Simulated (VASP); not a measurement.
# LuVO4 (I4_1/amd) in VASP: a series of runs, part 2 of 2

VASP 6.6.1. Earlier steps stand in the parts before.

### Step 3. Single point, PBEsol (11.62 Å³/atom)

This run uses another cell than the first one, of 11.62 Å³/atom.

Input file INCAR:

```
PREC     = Accurate       # precision mode
ENCUT    = 520            # plane-wave cutoff, eV
EDIFF    = 1E-7           # SCF threshold, eV
ISMEAR   = 0              # smearing method
SIGMA    = 0.05           # smearing width, eV
LREAL    = F              # projectors in reciprocal space
LASPH    = T              # aspherical terms in the spheres
NELM     = 60             # most SCF steps
ALGO     = Normal         # electronic algorithm
ISIF     = 2              # what is computed and relaxed
LWAVE    = F              # write WAVECAR
LCHARG   = T              # write CHGCAR
GGA      = PS             # functional
LELF     = T              # ELF
LVHAR    = T            
NBANDS   = 74             # bands
```

Input file KPOINTS:

```
regular mesh
0
Gamma
  6 6 6
```

Input file POSCAR:

```
LuVO4
1.0
   -3.3970552092      3.3970552092      3.0213587482
    3.3970552092     -3.3970552092      3.0213587482
    3.3970552092      3.3970552092     -3.0213587482
Lu V O
2 2 8
Direct
    0.7500000000      0.2500000000      0.5000000000
    0.0000000000      0.0000000000      0.0000000000
    0.5000000000      0.5000000000      0.0000000000
    0.2500000000      0.7500000000      0.5000000000
    0.5126564192      0.3221942322      0.1904621870
    0.0721942322      0.3817320452      0.3095378130
    0.1317320452      0.3221942322      0.8095378130
    0.0721942322      0.7626564192      0.6904621870
    0.2373435808      0.9278057678      0.3095378130
    0.6778057678      0.4873435808      0.8095378130
    0.6182679548      0.9278057678      0.6904621870
    0.6778057678      0.8682679548      0.1904621870
```

Potentials or basis: VASP PAW PBE potentials, release 64 (Lu, V_sv, O).

On the command line:

```
$ cat potpaw_PBE.64/Lu/POTCAR potpaw_PBE.64/V_sv/POTCAR potpaw_PBE.64/O/POTCAR > POTCAR
$ mpirun -np 1 vasp_std > vasp.out
```

OUTCAR:

```text
PREC = Accurate
   ENCUT = 520
   EDIFF = 1E-7
   ISMEAR = 0
   LREAL = F
   LASPH = T
   NELM = 60
   ISIF = 2
   GGA = PS

 ion  position               nearest neighbor table
   1  0.750  0.250  0.500-   5 2.15  10 2.15   7 2.15  12 2.15   8 2.34   9 2.34   6 2.34  11 2.34
                             4 3.02   4 3.02   2 3.72   2 3.72   2 3.72   2 3.72
   2  0.000  0.000  0.000-   8 2.15   9 2.15   6 2.15  11 2.15   5 2.34  10 2.34  12 2.34   7 2.34
                             3 3.02   3 3.02   1 3.72   1 3.72   1 3.72   1 3.72
   3  0.500  0.500  0.000-   7 1.68  12 1.68  10 1.68   5 1.68   2 3.02   2 3.02
   4  0.250  0.750  0.500-   6 1.68  11 1.68   9 1.68   8 1.68   1 3.02   1 3.02
   5  0.513  0.322  0.190-   3 1.68   1 2.15   2 2.34
   6  0.072  0.382  0.310-   4 1.68   2 2.15   1 2.34
   7  0.132  0.322  0.810-   3 1.68   1 2.15   2 2.34
   8  0.072  0.763  0.690-   4 1.68   2 2.15   1 2.34
   9  0.237  0.928  0.310-   4 1.68   2 2.15   1 2.34
  10  0.678  0.487  0.810-   3 1.68   1 2.15   2 2.34
  11  0.618  0.928  0.690-   4 1.68   2 2.15   1 2.34
  12  0.678  0.868  0.190-   3 1.68   1 2.15   2 2.34

  LATTYP: Found a body centered tetragonal cell.
 ALAT       =     6.7941104184
 C/A-ratio  =     0.8894052531

  Lattice vectors:

 A1 = (  -3.3970552092,   3.3970552092,   3.0213587482)
 A2 = (   3.3970552092,  -3.3970552092,   3.0213587482)
 A3 = (   3.3970552092,   3.3970552092,  -3.0213587482)

Analysis of symmetry for initial positions (statically):
=====================================================================
 Subroutine PRICEL returns:
 Original cell was already a primitive cell.

 Routine SETGRP: Setting up the symmetry group for a
 body centered tetragonal supercell.

 Subroutine GETGRP returns: Found 16 space group operations
 (whereof  8 operations were pure point group operations)
 out of a pool of 16 trial point group operations.

The static configuration has the point symmetry D_2d.
[... 165 lines left out ...]
   LRPA    =     F    only Hartree local field effects (RPA)
 non-spin polarized calculation
 Gauss-broadening in eV      SIGMA  =   0.05
  energy-cutoff  :      520.00
  volume of cell :      139.47
 maximum number of plane-waves:      3778
   NGX = 21   NGY = 21   NGZ = 21

 number of electron     123.9999994 magnetization

 Free energy of the ion-electron system (eV)
  ---------------------------------------------------
  ext. energy  EPLUGINS =         0.00000000
  ---------------------------------------------------
  free energy    TOTEN  =      -106.45831983 eV

  energy without entropy =     -106.45831983  energy(sigma->0) =     -106.45831983

 E-fermi :   1.9220     XC(G=0): -11.5050

 val. band max:        1.6687913750   @ k =   0.1667  -0.0000   0.0000
 cond. band min:       4.6399534003   @ k =   0.0000   0.0000   0.0000
 fundamental gap:      2.9711620253
 Fermi energy:         1.9220004870

 k-point     1 :       0.0000    0.0000    0.0000
  band No.  band energies     occupation
      1     -61.5392      2.00000
      2     -61.5379      2.00000
      3     -50.8070      2.00000
      4     -50.7961      2.00000
      5     -35.8451      2.00000
      6     -35.8447      2.00000
[... 1837 lines left out ...]
     73       9.7319      0.00000
     74      10.2162      0.00000

 [... further k-points ...]

------------------------ aborting loop because EDIFF is reached ----------------------------------------

  FORCE on cell =-STRESS in cart. coord.  units (eV):
  Direction    XX          YY          ZZ          XY          YZ          ZX
  --------------------------------------------------------------------------------------
  -------------------------------------------------------------------------------------
  Total       14.1849878     14.1849878     14.2877685      0.0000000      0.0000000      0.0000000
  in kB      162.9566370    162.9566370    164.1373777      0.0000000      0.0000000      0.0000000
  external PRESSURE =     163.3502172 kB  Pullay stress =       0.0000000 kB

 VOLUME and BASIS-vectors are now :
 -----------------------------------------------------------------------------
  energy-cutoff  :      520.00
  volume of cell :      139.47
      direct lattice vectors                 reciprocal lattice vectors
    -3.397055209  3.397055209  3.021358748     0.000000000  0.147186304  0.165488458
     3.397055209 -3.397055209  3.021358748     0.147186304  0.000000000  0.165488458
     3.397055209  3.397055209 -3.021358748     0.147186304  0.147186304  0.000000000

 POSITION                                       TOTAL-FORCE (eV/Angst)
 -----------------------------------------------------------------------------------
     -0.00000      3.39706      1.51068        -0.000000      0.000000     -0.000000
      0.00000      0.00000      0.00000        -0.000000      0.000000     -0.000000
      0.00000      0.00000      3.02136        -0.000000      0.000000     -0.000000
      3.39706     -0.00000      1.51068        -0.000000      0.000000     -0.000000
     -0.00000      1.29402      1.94693        -0.000000      0.077688     -0.064206
      2.10303     -0.00000      0.43625        -0.077688      0.000000     -0.064206
      3.39706      2.10303     -1.07443         0.000000     -0.077688     -0.064206
      4.69108      0.00000      0.43625         0.077688      0.000000     -0.064206
      3.39706     -1.29402      2.58511        -0.000000     -0.077688      0.064206
      2.10303      3.39706      1.07443        -0.077688     -0.000000      0.064206
      3.39706      1.29402      2.58511        -0.000000      0.077688      0.064206
      1.29402      0.00000      4.09579         0.077688     -0.000000      0.064206
 -----------------------------------------------------------------------------------
    total drift:                               -0.000000      0.000000      0.000000

  FREE ENERGIE OF THE ION-ELECTRON SYSTEM (eV)
  ---------------------------------------------------
  free  energy   TOTEN  =      -106.4583198343 eV

  energy  without entropy=     -106.4583198343  energy(sigma->0) =     -106.45831983
```

stdout:

```text
POSCAR found type information on POSCAR LuV O
 POSCAR found :  3 types and      12 ions
 scaLAPACK will be used
 -----------------------------------------------------------------------------
|                                                                             |
|                                                                             |
|     You enforced a specific xc type in the INCAR file but a different       |
|     I HOPE YOU KNOW WHAT YOU ARE DOING!                                     |
|                                                                             |
 -----------------------------------------------------------------------------

 LDA part: xc-table for (Slater+PW92), standard interpolation
 POSCAR, INCAR and KPOINTS ok, starting setup
 FFT: planning ... GRIDC
 FFT: planning ... GRID_SOFT
 FFT: planning ... GRID
 WAVECAR not read
 entering main loop
```

Wall time 9.8 min (1 thread of Intel Xeon Platinum 8259CL at 2.50GHz (Skylake/Cascade Lake), shared host); peak memory 0.42 GiB.

Results:

- Free energy: -106.4583 eV
- Pressure: 16.3 GPa
- Largest force: 0.101 eV/Å
- Band gap on the k mesh: 2.97 eV (least direct gap 2.99 eV)

Forces on the atoms (eV/Å):
```
Lu   0.000  0.000  0.000
Lu   0.000  0.000  0.000
V    0.000  0.000  0.000
V    0.000  0.000  0.000
O    0.000  0.078 -0.064
O   -0.078  0.000 -0.064
O    0.000 -0.078 -0.064
O    0.078  0.000 -0.064
O    0.000 -0.078  0.064
O   -0.078  0.000  0.064
O    0.000  0.078  0.064
O    0.078  0.000  0.064
```

Levels at points of the mesh, in eV from the valence-band top:
```
           k point  band 59  band 60  band 61  band 62  band 63  band 64  band 65  band 66
(0.00, 0.00, 0.00)    -0.20    -0.05    -0.05    -0.01     2.97     3.73     4.03     4.09
(0.50, 0.00, 0.00)    -0.49    -0.47    -0.14    -0.07     3.84     3.93     3.95     3.98
(0.50, 0.50, 0.00)    -0.45    -0.45    -0.09    -0.09     3.76     3.76     3.98     3.98
(0.50, 0.50, 0.50)    -0.27    -0.27    -0.26    -0.26     3.83     3.83     4.19     4.19
```

Caveat: the cell stands under pressure; the PAW data sets were made with another functional, which shifts forces and pressure a little; spin-orbit coupling is left out, which moves the levels of the heavy elements. A k mesh can miss the band edges.
